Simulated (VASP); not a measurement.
# Cs3Bi2Br9 (P-3m1) in VASP: settings compared

The runs below take Cs3Bi2Br9 through relaxation of cell and atoms, with PBEsol, PBE, PBE+D3(BJ).

All numbers are computed with VASP 6.6.1; they aren't measurements. Logs are shortened: lines on timing, memory, paths and dates and some standing lists are left out, and cuts for length are marked.

### 1 The crystal as given

Symmetry: P-3m1, No. 164, trigonal system. Conventional cell: a = 7.972 Å, b = 7.972 Å, c = 9.867 Å, α = 90.00°, β = 90.00°, γ = 120.00°. Cs (site symmetry 3m) is surrounded by 12 Br at 3.96 to 4.01 Å. Cs (site symmetry -3m) is surrounded by 12 Br at 3.99 to 4.07 Å. Bi (site symmetry 3m) is surrounded by 6 Br at 2.71 to 2.98 Å. Br (site symmetry 2/m) is surrounded by 2 Bi at 2.98 Å. Around Br (site symmetry m) lie 1 Bi at 2.71 Å.

### 2 Relaxation of cell and atoms, PBEsol, target pressure 3.1 GPa, at which the enthalpy is minimised

INCAR

```
SYSTEM = Cs3Bi2Br9
  ALGO = Normal
  EDIFF = 1E-6
  EDIFFG = -0.01
  ENCUT = 600
  GGA = PS
  IBRION = 2
  ISIF = 3
  ISMEAR = 0
  KPAR = 4
  LASPH = .True.
  LCHARG = .False.
  LREAL = .False.
  LWAVE = .False.
  NELM = 80
  NSW = 90
  PREC = Accurate
  PSTRESS = 31.0
  SIGMA = 0.03
```

KPOINTS

```
k-points
0
Gamma
  6 6 3
  0 0 0
```

POSCAR

```
Cs3Bi2Br9
1.0
    7.9720000000      0.0000000000      0.0000000000
   -3.9860000000      6.9039545190      0.0000000000
    0.0000000000      0.0000000000      9.8670000000
Cs Bi Br
3 2 9
Direct
    0.6666666667      0.3333333333      0.6669000000
    0.3333333333      0.6666666667      0.3331000000
    0.0000000000      0.0000000000      0.0000000000
    0.6666666667      0.3333333333      0.1918000000
    0.3333333333      0.6666666667      0.8082000000
    0.5000000000      0.5000000000      0.0000000000
    0.5000000000      0.0000000000      0.0000000000
    0.0000000000      0.5000000000      0.0000000000
    0.3353000000      0.1676500000      0.3394000000
    0.8323500000      0.1676500000      0.3394000000
    0.8323500000      0.6647000000      0.3394000000
    0.1676500000      0.3353000000      0.6606000000
    0.1676500000      0.8323500000      0.6606000000
    0.6647000000      0.8323500000      0.6606000000
```

Potentials or basis: VASP PAW PBE potentials, release 64 (Cs_sv, Bi_d, Br).

Launch:

```console
cat potpaw_PBE.64/Cs_sv/POTCAR potpaw_PBE.64/Bi_d/POTCAR potpaw_PBE.64/Br/POTCAR > POTCAR
mpirun -np 4 vasp_std > vasp.out
```

OUTCAR:

```text
SYSTEM = Cs3Bi2Br9
   EDIFF = 1E-6
   EDIFFG = -0.01
   ENCUT = 600
   GGA = PS
   IBRION = 2
   ISIF = 3
   ISMEAR = 0
   LASPH = .True.
   LREAL = .False.
   NELM = 80
   NSW = 90
   PREC = Accurate
   PSTRESS = 31.0

 ion  position               nearest neighbor table
   1  0.667  0.333  0.667-
   2  0.333  0.667  0.333-
   3  0.000  0.000  0.000-
   4  0.667  0.333  0.192-  10 2.71   9 2.71  11 2.71   8 2.98   7 2.98   6 2.98
   5  0.333  0.667  0.808-  13 2.71  14 2.71  12 2.71   8 2.98   7 2.98   6 2.98
   6  0.500  0.500  0.000-   4 2.98   5 2.98
   7  0.500  0.000  0.000-   4 2.98   5 2.98
   8  0.000  0.500  0.000-   4 2.98   5 2.98
   9  0.335  0.168  0.339-   4 2.71
  10  0.832  0.168  0.339-   4 2.71
  11  0.832  0.665  0.339-   4 2.71
  12  0.168  0.335  0.661-   5 2.71
  13  0.168  0.832  0.661-   5 2.71
  14  0.665  0.832  0.661-   5 2.71

  LATTYP: Found a hexagonal cell.
 ALAT       =     7.9720000000
 C/A-ratio  =     1.2377069744

  Lattice vectors:

 A1 = (   7.9720000000,   0.0000000000,   0.0000000000)
 A2 = (  -3.9860000000,   6.9039545190,   0.0000000000)
 A3 = (   0.0000000000,   0.0000000000,   9.8670000000)

Analysis of symmetry for initial positions (statically):
=====================================================================
 Subroutine PRICEL returns:
 Original cell was already a primitive cell.

 Routine SETGRP: Setting up the symmetry group for a
 hexagonal supercell.

 Subroutine GETGRP returns: Found 12 space group operations
 (whereof 12 operations were pure point group operations)
 out of a pool of 24 trial point group operations.

The static configuration has the point symmetry D_3d.

Analysis of symmetry for dynamics (positions and initial velocities):
=====================================================================
 Subroutine PRICEL returns:
 Original cell was already a primitive cell.

 Routine SETGRP: Setting up the symmetry group for a
 hexagonal supercell.

 Subroutine GETGRP returns: Found 12 space group operations
 (whereof 12 operations were pure point group operations)
 out of a pool of 24 trial point group operations.

The dynamic configuration has the point symmetry D_3d.

 Subroutine INISYM returns: Found 12 space group operations
 (whereof 12 operations are pure point group operations),
 and found     1 'primitive' translations

----------------------------------------------------------------------------------------

                                     Primitive cell

  volume of cell :     543.0632

  direct lattice vectors                    reciprocal lattice vectors
     7.972000000  0.000000000  0.000000000     0.125439037  0.072422262  0.000000000
    -3.986000000  6.903954519  0.000000000     0.000000000  0.144844523  0.000000000
     0.000000000  0.000000000  9.867000000     0.000000000  0.000000000  0.101347927

  length of vectors
     7.972000000  7.972000000  9.867000000     0.144844523  0.144844523  0.101347927

  position of ions in fractional coordinates (direct lattice)
     0.666666667  0.333333333  0.666900000
     0.333333333  0.666666667  0.333100000
     0.000000000  0.000000000  0.000000000
     0.666666667  0.333333333  0.191800000
     0.333333333  0.666666667  0.808200000
     0.500000000  0.500000000  0.000000000
     0.500000000  0.000000000  0.000000000
     0.000000000  0.500000000  0.000000000
     0.335300000  0.167650000  0.339400000
     0.832350000  0.167650000  0.339400000
     0.832350000  0.664700000  0.339400000
     0.167650000  0.335300000  0.660600000
     0.167650000  0.832350000  0.660600000
     0.664700000  0.832350000  0.660600000

  ion indices of the primitive-cell ions
   primitive index   ion index
                 1           1
                 2           2
                 3           3
                 4           4
                 5           5
                 6           6
                 7           7
                 8           8
                 9           9
                10          10
                11          11
                12          12
                13          13
                14          14

----------------------------------------------------------------------------------------

 KPOINTS: k-points

Automatic generation of k-mesh.
 Grid dimensions read from file:
 generate k-points for:    6    6    3

 Generating k-lattice:

  Cartesian coordinates                     Fractional coordinates (reciprocal lattice)
     0.020906506  0.012070377  0.000000000     0.166666667  0.000000000  0.000000000
     0.000000000  0.024140754  0.000000000     0.000000000  0.166666667  0.000000000
     0.000000000  0.000000000  0.033782642     0.000000000  0.000000000  0.333333333

  Length of vectors
     0.024140754  0.024140754  0.033782642

  Shift w.r.t. Gamma in fractional coordinates (k-lattice)
     0.000000000  0.000000000  0.000000000

 Subroutine IBZKPT returns following result:
 ===========================================

 Found     17 irreducible k-points:

 Following reciprocal coordinates:
            Coordinates               Weight
  0.000000  0.000000  0.000000      1.000000
  0.166667  0.000000  0.000000      6.000000
  0.333333  0.000000  0.000000      6.000000
  0.500000  0.000000  0.000000      3.000000
  0.166667  0.166667  0.000000      6.000000
  0.333333  0.166667  0.000000     12.000000
[... 9 lines left out ...]
 -0.166667  0.500000  0.333333     12.000000
  0.333333  0.333333  0.333333      4.000000
   k-points           NKPTS =     17   k-points in BZ     NKDIM =     17   number of bands    NBANDS=     72
   number of dos      NEDOS =    301   number of ions     NIONS =     14
   total plane-waves  NPLWV = 327680
   dimension x,y,z NGX =    64 NGY =   64 NGZ =   80
   dimension x,y,z NGXF=   128 NGYF=  128 NGZF=  160
   ions per type =               3   2   9
   NGX,Y,Z   is equivalent  to a cutoff of  13.35, 13.35, 13.48 a.u.
   NGXF,Y,Z  is equivalent  to a cutoff of  26.69, 26.69, 26.96 a.u.
 SYSTEM =  Cs3Bi2Br9
   PREC   = accura    normal or accurate (medium, high low for compatibility)
   ISTART =      0    job   : 0-new  1-cont  2-samecut
   ICHARG =      2    charge: 1-file 2-atom 10-const
   ISPIN  =      1    spin polarized calculation?
   LNONCOLLINEAR =      F non collinear calculations
   LSORBIT =      F    spin-orbit coupling
   LASPH  =      T    aspherical Exc in radial PAW
   ENCUT  =  600.0 eV  44.10 Ry    6.64 a.u.  15.92 15.92 19.71*2*pi/ulx,y,z
   NELM   =     80;   NELMIN=  2; NELMDL= -5     # of ELM steps
   EDIFF  = 0.1E-05   stopping-criterion for ELM
   LREAL  =      F    real-space projection
   EDIFFG = -.1E-01   stopping-criterion for IOM
   NSW    =     90    number of steps for IOM
   IBRION =      2    ionic relax: 0-MD 1-quasi-New 2-CG
   NFREE  =      1    steps in history (QN), initial steepest desc. (CG)
   ISIF   =      3    stress and relaxation
   ISYM   =      2    0-nonsym 1-usesym 2-fastsym
   POTIM  = 0.5000    time-step for ionic-motion
   TEBEG  =    0.0;   TEEND  =   0.0 temperature during run
   PSTRESS=   31.0 pullay stress
   NELECT =     120.0000    total number of electrons
   NUPDOWN=      -1.0000    fix difference up-down
   EMIN   =  10.00;   EMAX   =-10.00  energy-range for DOS
   EFERMI =   0.00;   METHOD = LEGACY
   ISMEAR =     0;   SIGMA  =   0.03  broadening in eV -4-tet -1-fermi 0-gaus
   EFERMI_NEDOS =   21; number of points for ismear=-14 and -15
   IALGO  =     38    algorithm
   IMIX   =      4    mixing-type and parameters
     AMIX     =   0.40;   BMIX     =  1.00
     AMIX_MAG =   1.60;   BMIX_MAG =  1.00
  volume/ion in A,a.u.               =      38.79       261.77
  Fermi-wavevector in a.u.,A,eV,Ry     =   0.989734  1.870326 13.327904  0.979573
  Thomas-Fermi vector in A             =   2.121354
   LORBIT       =      0    0 simple, 1 ext, 2 COOP (PROOUT), +10 PAW based schemes
   GGA     = PS    functional components
   LHFCALC =     F    Hartree Fock is set to
   AEXX    =    0.0000 exact exchange contribution
   IVDW    =     0    specifies the selected vdW correction
   LEPSILON=     F    determine dielectric tensor
   LRPA    =     F    only Hartree local field effects (RPA)
 conjugate gradient relaxation of ions
 non-spin polarized calculation
 Gauss-broadening in eV      SIGMA  =   0.03
  energy-cutoff  :      600.00
  volume of cell :      543.06
 maximum number of plane-waves:     18168
   NGX = 31   NGY = 31   NGZ = 39

--------------------------------------- Ionic step        1  -------------------------------------------

 number of electron     119.9999997 magnetization

 Free energy of the ion-electron system (eV)
  ---------------------------------------------------
  ext. energy  EPLUGINS =         0.00000000
  ---------------------------------------------------
  free energy    TOTEN  =       -45.49271116 eV

  energy without entropy =      -45.49271116  energy(sigma->0) =      -45.49271116

------------------------ aborting loop because EDIFF is reached ----------------------------------------

  FORCE on cell =-STRESS in cart. coord.  units (eV):
  Direction    XX          YY          ZZ          XY          YZ          ZX
  --------------------------------------------------------------------------------------
  -------------------------------------------------------------------------------------
  Total        0.0298063      0.0298063     -0.3395875      0.0000000     -0.0000000      0.0000000
  in kB        0.0879363      0.0879363     -1.0018714      0.0000000     -0.0000000      0.0000000
  external PRESSURE =     -31.2753329 kB  Pullay stress =      31.0000000 kB
[... 129 lines left out ...]
  FREE ENERGIE OF THE ION-ELECTRON SYSTEM (eV)
  ---------------------------------------------------
  free  energy   TOTEN  =       -45.0119471618 eV

  energy  without entropy=      -45.0119471618  energy(sigma->0) =      -45.01194716

  enthalpy is  TOTEN    =       -35.5972611882 eV   P V=        9.4146859736

[... ionic steps 4 to 12 ...]

--------------------------------------- Ionic step       13  -------------------------------------------

 number of electron     119.9999995 magnetization

------------------------ aborting loop because EDIFF is reached ----------------------------------------

  FORCE on cell =-STRESS in cart. coord.  units (eV):
  Direction    XX          YY          ZZ          XY          YZ          ZX
  --------------------------------------------------------------------------------------
  -------------------------------------------------------------------------------------
  Total        8.7990291      8.7990291      8.9704194      0.0000000     -0.0000000      0.0000000
  in kB       30.7590798     30.7590798     31.3582149      0.0000000     -0.0000000      0.0000000
  external PRESSURE =      -0.0412085 kB  Pullay stress =      31.0000000 kB
[... 85 lines left out ...]
  enthalpy is  TOTEN    =       -36.0628537263 eV   P V=        8.8729309832

--------------------------------------- Ionic step       15  -------------------------------------------

 number of electron     119.9999996 magnetization

 Free energy of the ion-electron system (eV)
  ---------------------------------------------------
  ext. energy  EPLUGINS =         0.00000000
  ---------------------------------------------------
  free energy    TOTEN  =       -44.93049793 eV

  energy without entropy =      -44.93049793  energy(sigma->0) =      -44.93049793

 E-fermi :   1.7752     XC(G=0):  -8.8352

 val. band max:        1.6140034321   @ k =   0.1667   0.1667   0.0000
 cond. band min:       3.6507174292   @ k =   0.0000   0.0000   0.0000
 fundamental gap:      2.0367139971
 Fermi energy:         1.7751820494

 k-point     1 :       0.0000    0.0000    0.0000
  band No.  band energies     occupation
      1     -20.8769      2.00000
      2     -20.8769      2.00000
      3     -20.8715      2.00000
      4     -20.8715      2.00000
      5     -20.8189      2.00000
      6     -20.8187      2.00000
[... 1305 lines left out ...]
  FREE ENERGIE OF THE ION-ELECTRON SYSTEM (eV)
  ---------------------------------------------------
  free  energy   TOTEN  =       -44.9304979295 eV

  energy  without entropy=      -44.9304979295  energy(sigma->0) =      -44.93049793

  enthalpy is  TOTEN    =       -36.0630208042 eV   P V=        8.8674771253

 reached required accuracy - stopping structural energy minimisation
```

Wall time 41 min (4 MPI ranks of Intel Xeon 6975P-C (Granite Rapids), shared host); peak memory 1.2 GiB.

Results:

| Item | Value |
| --- | --- |
| Free energy | -44.9305 eV |
| Relaxed volume | 32.74 Å³/atom |
| Relaxed cell | a = 7.510 Å, b = 7.510 Å, c = 9.382 Å, α = 90.00°, β = 90.00°, γ = 120.00° |
| Space group after relaxing (to 0.05 Å) | P-3m1 (No. 164) |
| Energy change on relaxing (the enthalpy is what falls) | +40.2 meV/atom |
| Ionic steps | 15 |
| Pressure after relaxing | 3.1 GPa |
| Largest force after relaxing | 0.010 eV/Å |
| Band gap on the k mesh | 2.04 eV, indirect (least direct gap 2.17 eV) |

Forces in eV/Å, atoms in the order of the input:
```
Cs   0.000  0.000  0.008
Cs   0.000  0.000 -0.008
Cs   0.000  0.000  0.000
Bi   0.000  0.000 -0.010
Bi   0.000  0.000  0.010
Br   0.000  0.000  0.000
Br   0.000  0.000  0.000
Br   0.000  0.000  0.000
Br  -0.006 -0.003 -0.002
Br   0.006 -0.003 -0.002
Br   0.000  0.006 -0.002
Br   0.000 -0.006  0.002
Br  -0.006  0.003  0.002
Br   0.006  0.003  0.002
```

Step by step:
```csv
step,energy change (eV),largest force (eV/Å),pressure (GPa),volume (Å³)
1,0.0000,0.2911,-0.03,543.06
2,0.4981,1.0158,3.36,485.70
3,0.4808,1.0003,3.30,486.58
4,0.4985,0.5040,3.31,474.30
5,0.5846,0.9200,3.40,468.66
6,0.4613,0.7350,2.90,469.77
7,0.3601,0.4495,2.16,471.63
8,0.5312,0.0675,3.02,460.05
9,0.5376,0.0835,3.05,459.72
10,0.5529,0.0342,3.09,458.85
11,0.5767,0.0373,3.16,457.59
12,0.5732,0.0263,3.15,457.77
13,0.5620,0.0268,3.10,458.32
14,0.5569,0.0266,3.07,458.58
15,0.5622,0.0097,3.11,458.30
```

Final structure:
```xyz
14
Lattice="7.5103 0.0000 0.0000 -3.7552 6.5041 0.0000 0.0000 0.0000 9.3821" Properties=species:S:1:pos:R:3 pbc="T T T"
Cs    3.7552    2.1680    6.2346
Cs    0.0000    4.3361    3.1475
Cs    0.0000    0.0000    0.0000
Bi    3.7552    2.1680    1.8787
Bi    0.0000    4.3361    7.5034
Br    1.8776    3.2521    0.0000
Br    3.7552    0.0000    0.0000
Br   -1.8776    3.2521    0.0000
Br    1.7487    1.0096    3.2591
Br    5.7617    1.0096    3.2591
Br    3.7552    4.4849    3.2591
Br    0.0000    2.0192    6.1230
Br   -2.0065    5.4945    6.1230
Br    2.0065    5.4945    6.1230
```

Caveat: the cell is relaxed towards a set pressure, so the enthalpy falls and the energy may rise; the volume moved by over 15 % at a fixed basis, so the end points are rough; the PAW data sets were made with another functional, which shifts forces and pressure a little; spin-orbit coupling is left out, which as a rule narrows the gap of such compounds by several tenths of an eV; an odd mesh through Γ misses points on the zone boundary, where band edges often lie.

### 3 Relaxation of cell and atoms, PBEsol, target pressure 3.1 GPa, at which the enthalpy is minimised

This run uses another cell than the first one, of 32.74 Å³/atom, 0.844 times its volume.

Edit INCAR of step 2 so:

```diff
@@ -2,4 +2,4 @@
   ALGO = Normal
-  EDIFF = 1E-6
-  EDIFFG = -0.01
+  EDIFF = 1E-7
+  EDIFFG = -0.005
   ENCUT = 600
```

KPOINTS is that of step 2.

POSCAR

```
Cs3Bi2Br9                               
1.0
    7.5103332980     -0.0000000000     -0.0000000000
   -3.7551666490      6.5041394270     -0.0000000000
    0.0000000000     -0.0000000000      9.3820968561
  Cs              Bi              Br            
     3     2     9
Direct
     0.6666666667000030    0.3333333332999970    0.6645232274823955
     0.3333333332999970    0.6666666667000030    0.3354767725176045
     0.0000000000000000    0.0000000000000000    0.0000000000000000
     0.6666666667000030    0.3333333332999970    0.2002452450047233
     0.3333333332999970    0.6666666667000030    0.7997547549952769
     0.5000000000000000    0.5000000000000000    0.0000000000000000
     0.5000000000000000    0.0000000000000000    0.0000000000000000
     0.0000000000000000    0.5000000000000000    0.0000000000000000
     0.3104473893955996    0.1552236946978077    0.3473769821728678
     0.8447763053022012    0.1552236946978077    0.3473769821728678
     0.8447763053021923    0.6895526106043918    0.3473769821728678
     0.1552236946978077    0.3104473893956083    0.6526230178271322
     0.1552236946977990    0.8447763053021923    0.6526230178271322
     0.6895526106044002    0.8447763053021923    0.6526230178271322
```

Potentials or basis: VASP PAW PBE potentials, release 64 (Cs_sv, Bi_d, Br).

Launch:

```console
cat potpaw_PBE.64/Cs_sv/POTCAR potpaw_PBE.64/Bi_d/POTCAR potpaw_PBE.64/Br/POTCAR > POTCAR
mpirun -np 4 vasp_std > vasp.out
```

Wall time 21 min (4 MPI ranks of Intel Xeon 6975P-C (Granite Rapids), shared host); peak memory 1.1 GiB.

The run converged. Its results:

| Quantity | Value |
| --- | --- |
| Free energy | -44.9268 eV |
| Relaxed volume | 32.74 Å³/atom |
| Relaxed cell | a = 7.511 Å, b = 7.511 Å, c = 9.381 Å, α = 90.00°, β = 90.00°, γ = 120.00° |
| Space group after relaxing (to 0.05 Å) | P-3m1 (No. 164) |
| Energy change on relaxing (the enthalpy is what falls) | -0.1 meV/atom |
| Ionic steps | 7 |
| Pressure after relaxing | 3.1 GPa |
| Band gap on the k mesh | 2.03 eV, indirect (least direct gap 2.17 eV) |

Forces in eV/Å, atoms in the order of the input:
```
Cs   0.000  0.000  0.001
Cs   0.000  0.000 -0.001
Cs   0.000  0.000  0.000
Bi   0.000  0.000  0.002
Bi   0.000  0.000 -0.002
Br   0.000  0.000  0.000
Br   0.000  0.000  0.000
Br   0.000  0.000  0.000
Br   0.000  0.000  0.001
Br   0.000  0.000  0.001
Br   0.000 -0.001  0.001
Br   0.000  0.001 -0.001
Br   0.000  0.000 -0.001
Br   0.000  0.000 -0.001
```

Step by step:
| step | energy change (eV) | largest force (eV/Å) | pressure (GPa) | volume (Å³) |
| --- | --- | --- | --- | --- |
| 1 | 0.0000 | 0.0104 | 3.11 | 458.30 |
| 2 | -0.0020 | 0.0062 | 3.09 | 458.40 |
| 3 | -0.0025 | 0.0059 | 3.09 | 458.42 |
| 4 | -0.0011 | 0.0050 | 3.10 | 458.36 |
| 5 | 0.0023 | 0.0093 | 3.11 | 458.18 |
| 6 | 0.0011 | 0.0069 | 3.11 | 458.24 |
| 7 | -0.0010 | 0.0024 | 3.10 | 458.35 |

Final structure:
```
Cs Bi Br
1.0
     7.51108    0.00000    0.00000
    -3.75554    6.50478    0.00000
     0.00000    0.00000    9.38126
Cs Bi Br
3 2 9
Cartesian
  3.7555 2.1683 6.2379
  0.0000 4.3365 3.1433
  0.0000 0.0000 0.0000
  3.7555 2.1683 1.8776
  0.0000 4.3365 7.5036
  1.8778 3.2524 0.0000
  3.7555 0.0000 0.0000
  -1.8778 3.2524 0.0000
  1.7475 1.0089 3.2563
  5.7636 1.0089 3.2563
  3.7555 4.4869 3.2563
  0.0000 2.0178 6.1249
  -2.0080 5.4959 6.1249
  2.0080 5.4959 6.1249
```

Levels at points of the mesh, in eV from the valence-band top:
```csv
k point,band 58,band 59,band 60,band 61,band 62,band 63
"(0.00, 0.00, 0.00)",-0.76,-0.69,-0.14,2.03,3.20,3.20
"(0.50, 0.00, 0.00)",-0.66,-0.61,-0.33,2.95,3.09,3.13
```

Caveat: the cell is relaxed towards a set pressure, so the enthalpy falls and the energy may rise; the PAW data sets were made with another functional, which shifts forces and pressure a little; spin-orbit coupling is left out, which as a rule narrows the gap of such compounds by several tenths of an eV; an odd mesh through Γ misses points on the zone boundary, where band edges often lie. PBEsol gaps usually lie below the measured ones, often by a third to a half.

(Continued in part 2 of 2.)
